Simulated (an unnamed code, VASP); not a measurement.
# Cross-check of Li2O between VASP and the unnamed code

One calculation is typed for both programs; each brings its own data sets. How far apart do they land? Of the first pair: The cell is taken from a series of runs on this material, whose earlier steps may have relaxed, scaled, displaced or heated it; both programs get it as it stands.

Program: the unnamed code. Level of theory: plane waves, with VASP 6.6.1 beside it; LDA. Results are calculated unless marked as measured.

### Step 1. The structure

Symmetry: Fm-3m, No. 225, cubic system. The conventional cell has a = 4.494 Å, b = 4.494 Å, c = 4.494 Å, α = 90.00°, β = 90.00°, γ = 90.00°. Li has 4 O at 1.95 Å nearest. Nearest to O lie 8 Li at 1.95 Å. Farther neighbours and most contacts between anions are not listed.

### Step 2. The unnamed code: relaxation of cell and atoms, LDA, pair 1

The unnamed code runs on its default PAW (the set named soft_2) files.

The relaxed volume is the usual yardstick between codes: in a stiff, nearly cubic crystal its relative difference is about their pressure difference at one cell divided by the bulk modulus.

Contents of input.yaml:

```yaml
crystal:
  lattice:
    - [1.588794131, 0.9172907192, 2.5945489587]
    - [-1.588794131, 0.9172907192, 2.5945489587]
    - [0.0, -1.8345814385, 2.5945489587]
  atoms:
    - { symbol: Li, position: [0.2499969163, 0.2499969163, 0.2499969163] }
    - { symbol: Li, position: [0.7500030837, 0.7500030837, 0.7500030837] }
    - { symbol: O, position: [0.0, 0.0, 0.0] }
kpoints:
  mp_grid: { grid: [8, 8, 8] }
hamiltonian:
  xc: lda
scf:
  occupations: { method: gaussian, width: 0.02 }
output:
  forces: true
  stress: true
  eigenvalues: true
  write_density: true
  write_potential: true
  elf: true
  volumetric_format: npy
relax:
  adjacent_minimum: "off"
  f_tol: 0.005
  max_steps: 80
  cell: { stress_tol: 0.05 }
```

Started as:

```console
$ dft run input.yaml --threads 4 --pin off --max-ram 9216MiB --backend cpu --events-out ev --progress --plain --runs-dir out
```

Numbers of over 12 decimals in the logs are rounded to 6 here.

Log:

```text
Warning: 36 symmetry operations that the atoms keep within the bar at which the run's group was sought (crystal.symmetry.tolerance 1.0e-5, or twice it) were not taken beside the 12 unitary ones that the detection took (of a slab, those that keep its plane). If the more symmetric cell is meant, write the vectors of crystal.lattice to more decimals, or, with the positions in fractional coordinates, give it by lengths a [...]
Engine: dft, x86_64-unknown-linux-gnu
Pseudopotentials: kind: paw
Pseudopotential: Li, paw, valence charge 3, recommended cutoff 420 eV (normal), Li.paw
Pseudopotential: O, paw, valence charge 6, recommended cutoff 420 eV (normal), O.paw
Functional definition: SPW92
  exchange = slater_x
  correlation = pw_c
Crystal: 3 atoms, lattice volume = 22.688 Å³
Basis set: ecut = 420 eV, 459 PW (Γ)
Bands: 10, of which v1, the nominal top of the filled ones, is band 6 counted from 1 (5 counted from 0)
Symmetry: 12 space group operations
Space group: R-3m (ITA 166), of the structure as read, at distance tolerance 2.8e-5 Å
k-points: 65 of 512
Non-local potential: Li, projectors of the file, l = 0: 3, l = 1: 2, l = 2: 1
Non-local potential: O, projectors of the file, l = 0: 2, l = 1: 2, l = 2: 1
PAW form: soft (Blöchl's): semilocal exchange-correlation on the pseudo side does not see the compensation charge
PAW frozen core: O, regenerated for the run's functional, and the local potential with it (the file was generated under x = pbe(κ = 0.804, μ = 0.219515), c = pbe(β = 0.066725))
PAW one-centre angular grid: Li, 110 points (default); XC on 64 Gauss nodes
PAW one-centre angular grid: O, 110 points (default); XC on 64 Gauss nodes
Initial density: superposition of atomic densities (neutral atoms: chi_scale 0, normalization atom), corrected by the library's trained network
Initial wavefunctions: pseudopotential atomic-orbital guess
Functional: x = slater, c = lda
SCF iter   1: F=—  HF=-961.945897 eV  |F-HF|=—  |Δ(HF+E_count)|=         —  Δρ=1.68e-2  dr2=5.46e-2  ethr=1.77e-3  ⟨swp⟩=4.7  Hψ=3699  notcnv=0
preconditioner: auto → none  [insulator: Δε(μ)=4.715 eV  Ē_g=16.237 eV  σ=0.020 eV  W_gap=1.00  n_scr=8 (ndim 8)  ℏωp=22.0 eV  f_vac=0.000  D(μ)=0.00/eV (n_scr^D=0)  ε∞_Penn≈2.8]
SCF iter   2: F=—  HF=-961.924253 eV  |F-HF|=—  |Δ(HF+E_count)|=   2.16e-2  Δρ=5.47e-3  dr2=6.14e-3  ethr=4.55e-4  ⟨swp⟩=2.0  Hψ=1397  notcnv=0
SCF iter   3: F=—  HF=-961.921070 eV  |F-HF|=—  |Δ(HF+E_count)|=   3.18e-3  Δρ=6.59e-4  dr2=5.17e-5  ethr=5.12e-5  ⟨swp⟩=2.2  Hψ=1290  notcnv=0
SCF iter   4: F=—  HF=-961.921052 eV  |F-HF|=—  |Δ(HF+E_count)|=   1.84e-5  Δρ=5.43e-5  dr2=6.11e-7  ethr=4.31e-7  ⟨swp⟩=1.5  Hψ=740  notcnv=0
iter 5 did not close the SCF: its close was put off for the readings that it lacked (scf_convergence_deferred on its scf_iter line)
SCF iter   5: F=-961.921052 eV  HF=-961.921052 eV  |F-HF|=3.92e-9  |Δ(HF+E_count)|=   3.98e-8  Δρ=8.96e-6  dr2=8.95e-9  ethr=5.09e-9  ⟨swp⟩=2.1  Hψ=851  notcnv=0
SCF iter   6: F=-961.921052 eV  HF=-961.921052 eV  |F-HF|=6.58e-11  |Δ(HF+E_count)|=  4.81e-10  Δρ=8.94e-7  dr2=1.07e-10  ethr=7.46e-11  ⟨swp⟩=3.9  Hψ=2794  notcnv=0
SCF 1 converged in 6 iterations: F = -961.921052 eV  dr2 = 1.07e-10
  greatest PAW one-centre occupation: 1.001 electrons in one spin orbital (limit 2), on the Li atom at site 1 (counted from 0), in its partial waves of l = 0
relax step   1: F+E_penalty+E_count = -961.92105209 eV  Δ(F+E_penalty+E_count) = +0.000e0 eV  max|allowed force component| = 1.759e-4 eV/Å  Δτ_max = 0.0000 Å  P = -0.005 GPa  Ω = 22.688 Å³  (6 SCF iters, dr2 threshold 1.00e-7 eV, accepted)
Initial density: handed on by an earlier stage of this run
Initial wavefunctions: pseudopotential atomic-orbital guess (no wavefunctions were taken with the density)
iter 1 solved again at ethr=1.08e-8 eV; its pass at ethr=3.10e-3 eV (dr2=1.29e-6 eV) is discarded
SCF iter   1: F=—  HF=-961.921052 eV  |F-HF|=—  |Δ(HF+E_count)|=         —  Δρ=9.08e-7  dr2=1.12e-10  ethr=1.08e-8  ⟨swp⟩=2.9  Hψ=5424  notcnv=0
preconditioner: auto → none  [insulator: Δε(μ)=4.959 eV  Ē_g=16.379 eV  σ=0.020 eV  W_gap=1.00  n_scr=8 (ndim 8)  ℏωp=22.0 eV  f_vac=0.000  D(μ)=0.00/eV (n_scr^D=0)  ε∞_Penn≈2.8]
iter 2 did not close the SCF: its close was put off for the readings that it lacked (scf_convergence_deferred on its scf_iter line)
SCF iter   2: F=-961.921052 eV  HF=-961.921052 eV  |F-HF|=2.39e-12  |Δ(HF+E_count)|=   1.42e-9  Δρ=2.55e-7  dr2=8.69e-12  ethr=1.00e-12  ⟨swp⟩=2.1  Hψ=971  notcnv=0
iter 3 did not close the SCF: its close was put off for the readings that it lacked (scf_convergence_deferred on its scf_iter line)
SCF iter   3: F=-961.921052 eV  HF=-961.921052 eV  |F-HF|=3.41e-13  |Δ(HF+E_count)|=  4.66e-12  Δρ=5.42e-8  dr2=3.90e-13  ethr=1.00e-12  ⟨swp⟩=1.0  Hψ=650  notcnv=0
iter 4 did not close the SCF: its close was put off for the readings that it lacked (scf_convergence_deferred on its scf_iter line)
SCF iter   4: F=-961.921052 eV  HF=-961.921052 eV  |F-HF|=2.27e-13  |Δ(HF+E_count)|=  3.41e-13  Δρ=4.95e-9  dr2=2.53e-15  ethr=1.00e-12  ⟨swp⟩=1.0  Hψ=650  notcnv=0
iter 5 did not close the SCF: its close was put off for the readings that it lacked (scf_convergence_deferred on its scf_iter line)
SCF iter   5: F=-961.921052 eV  HF=-961.921052 eV  |F-HF|=1.14e-13  |Δ(HF+E_count)|=    0.00e0  Δρ=4.33e-10  dr2=1.43e-17  ethr=1.00e-12  ⟨swp⟩=1.0  Hψ=650  notcnv=0
SCF iter   6: F=-961.921052 eV  HF=-961.921052 eV  |F-HF|=2.27e-13  |Δ(HF+E_count)|=  2.27e-13  Δρ=4.48e-11  dr2=2.31e-19  ethr=1.00e-12  ⟨swp⟩=1.0  Hψ=1563  notcnv=0
SCF 2 converged in 6 iterations: F = -961.921052 eV  dr2 = 2.31e-19
relax step   2: F+E_penalty+E_count = -961.92105209 eV  Δ(F+E_penalty+E_count) = -5.889e-11 eV  max|allowed force component| = 1.759e-4 eV/Å  Δτ_max = 0.0000 Å  P = -0.005 GPa  Ω = 22.688 Å³  stress off target by 7.07e-3 GPa  SCF on the basis re-selected at this cell (its energy is not comparable with the rows above)  (6 SCF iters)
basis re-selected at this cell: Δ(F+E_penalty+E_count) = -5.889e-11 eV, ΔP = -0.000 GPa vs the last step (what re-selecting the basis moved, of the pressure what is left beyond the Pulay correction that the steps carried, after the strain that the cell walked since its last selection, with what the two solves' SCF thresholds leave and, on support functions, any second-order correction that the steps lacked; it is no  [...]
SCF converged after 6 iterations
Free energy (F): -961.921052 eV
Harris-Foulkes:  -961.921052 eV  (|F-HF|=2.27e-13)
Internal energy: -961.921052 eV  (E = F + TS)
E sigma→0 (E₀):  -961.921052 eV
Fermi energy:    5.623666 eV
--- Per-component energies (eV) ---
  E_band       = -166.234941
  E_kinetic    = 223.152129
  E_local      = -546.990391  (includes V_loc(G=0)·N_el)
  E_nonlocal   = -15.469154
  E_hartree    = 178.733121
  E_xc         = -96.296056
  E_vxc        = -124.285550  (∫ρ·V_xc dr)
  E_paw        = -184.548891  (= ΣΔE_a)
  E_vpaw       = -60.110771  (= ΣTr[D̂ρ^β])
  E_aug_tail   = 0.002554  (compensation charges beyond the density's cutoff)
  E_ewald      = -520.601286
  E_core_change = 0.096921  (= ΣΔE_core)
  E_smearing   = -0.000000  (= −TS)
  E_closure    = 0.000000  (closes the sum)
  Σ components = -961.921052   (vs F -961.921052, Δ=0.00e0)
--- Forces (eV/Å), atoms counted from 1 ---
  atom   1  Li     0.00000000    -0.00000000     0.00017594
  atom   2  Li     0.00000000     0.00000000    -0.00017594
  atom   3  O     -0.00000000     0.00000000    -0.00000000
  max |Σ_I F_I| component: 9.25e-18 eV/Å
--- Stress (GPa, compression-positive) ---
       -0.004346       0.000000       0.000000
        0.000000      -0.004346       0.000000
        0.000000       0.000000      -0.007070
  P = ⅓ Tr σ = -0.0053 GPa (-0.053 kbar)
--- Band table (eV; the first three rows and the last of 65) ---
  k-point 0: bands = ["-38.5757", "-38.0979", "-12.0917", "3.1442", "3.1444", "3.1444", "9.0224", "15.2086", "15.2091", "15.2091"]
  k-point 1: bands = ["-38.5542", "-38.1132", "-12.0637", "2.5978", "3.0617", "3.0619", "9.4134", "15.3081", "15.4482", "15.4486"]
  k-point 2: bands = ["-38.4946", "-38.1577", "-11.9916", "1.4693", "2.8738", "2.8739", "10.3743", "15.2656", "15.7423", "15.7425"]
  k-point 64: bands = ["-38.3164", "-38.3145", "-11.8765", "0.1370", "2.6360", "2.6360", "12.7723", "13.6682", "15.3798", "15.3798"]
--- Relaxed structure (1 steps of the walk, 1 accepted, 1 SCFs on fresh bases) ---
  F+E_penalty+E_count = -961.92105209 eV   max|allowed force component| = 1.759e-4 eV/Å   (the final SCF, on the basis selected at the relaxed cell)
  cell:  # Å, volume = 22.6876 Å³
    - [1.588794, 0.917291, 2.594549]
    - [-1.588794, 0.917291, 2.594549]
    - [0.0, -1.834581, 2.594549]
  atoms:
    - { symbol: Li, position: [0.249997, 0.249997, 0.2499969163] }
    - { symbol: Li, position: [0.7500030837, 0.7500030837, 0.7500030837] }
    - { symbol: O, position: [0.0, 0.0, 0.0] }
```

The job ended after 0.7 s (4 threads of Intel Xeon Platinum 8488C (Sapphire Rapids), shared host; peak memory 0.34 GiB).

The column dr2 measures how far the density is from self-consistency, as an energy; F and HF (Harris–Foulkes) agree once it is small.

(Part 1 of 3 ends here.)

[Lines on the potential files, build, host, timing and source positions are cut from VASP's logs without a mark.]

[Logs are printed without paths, hosts, clocks, repeated set-up lines and the standing remarks that a program may print on its own settings, such as how far it seeks lower states.]

[Hosts, paths, dates, database ids (printed as entryN), source tags and the programs' standing remarks are cut or masked in the printed files.]

[VASP runs that did not converge can be left out without a line of their own.]
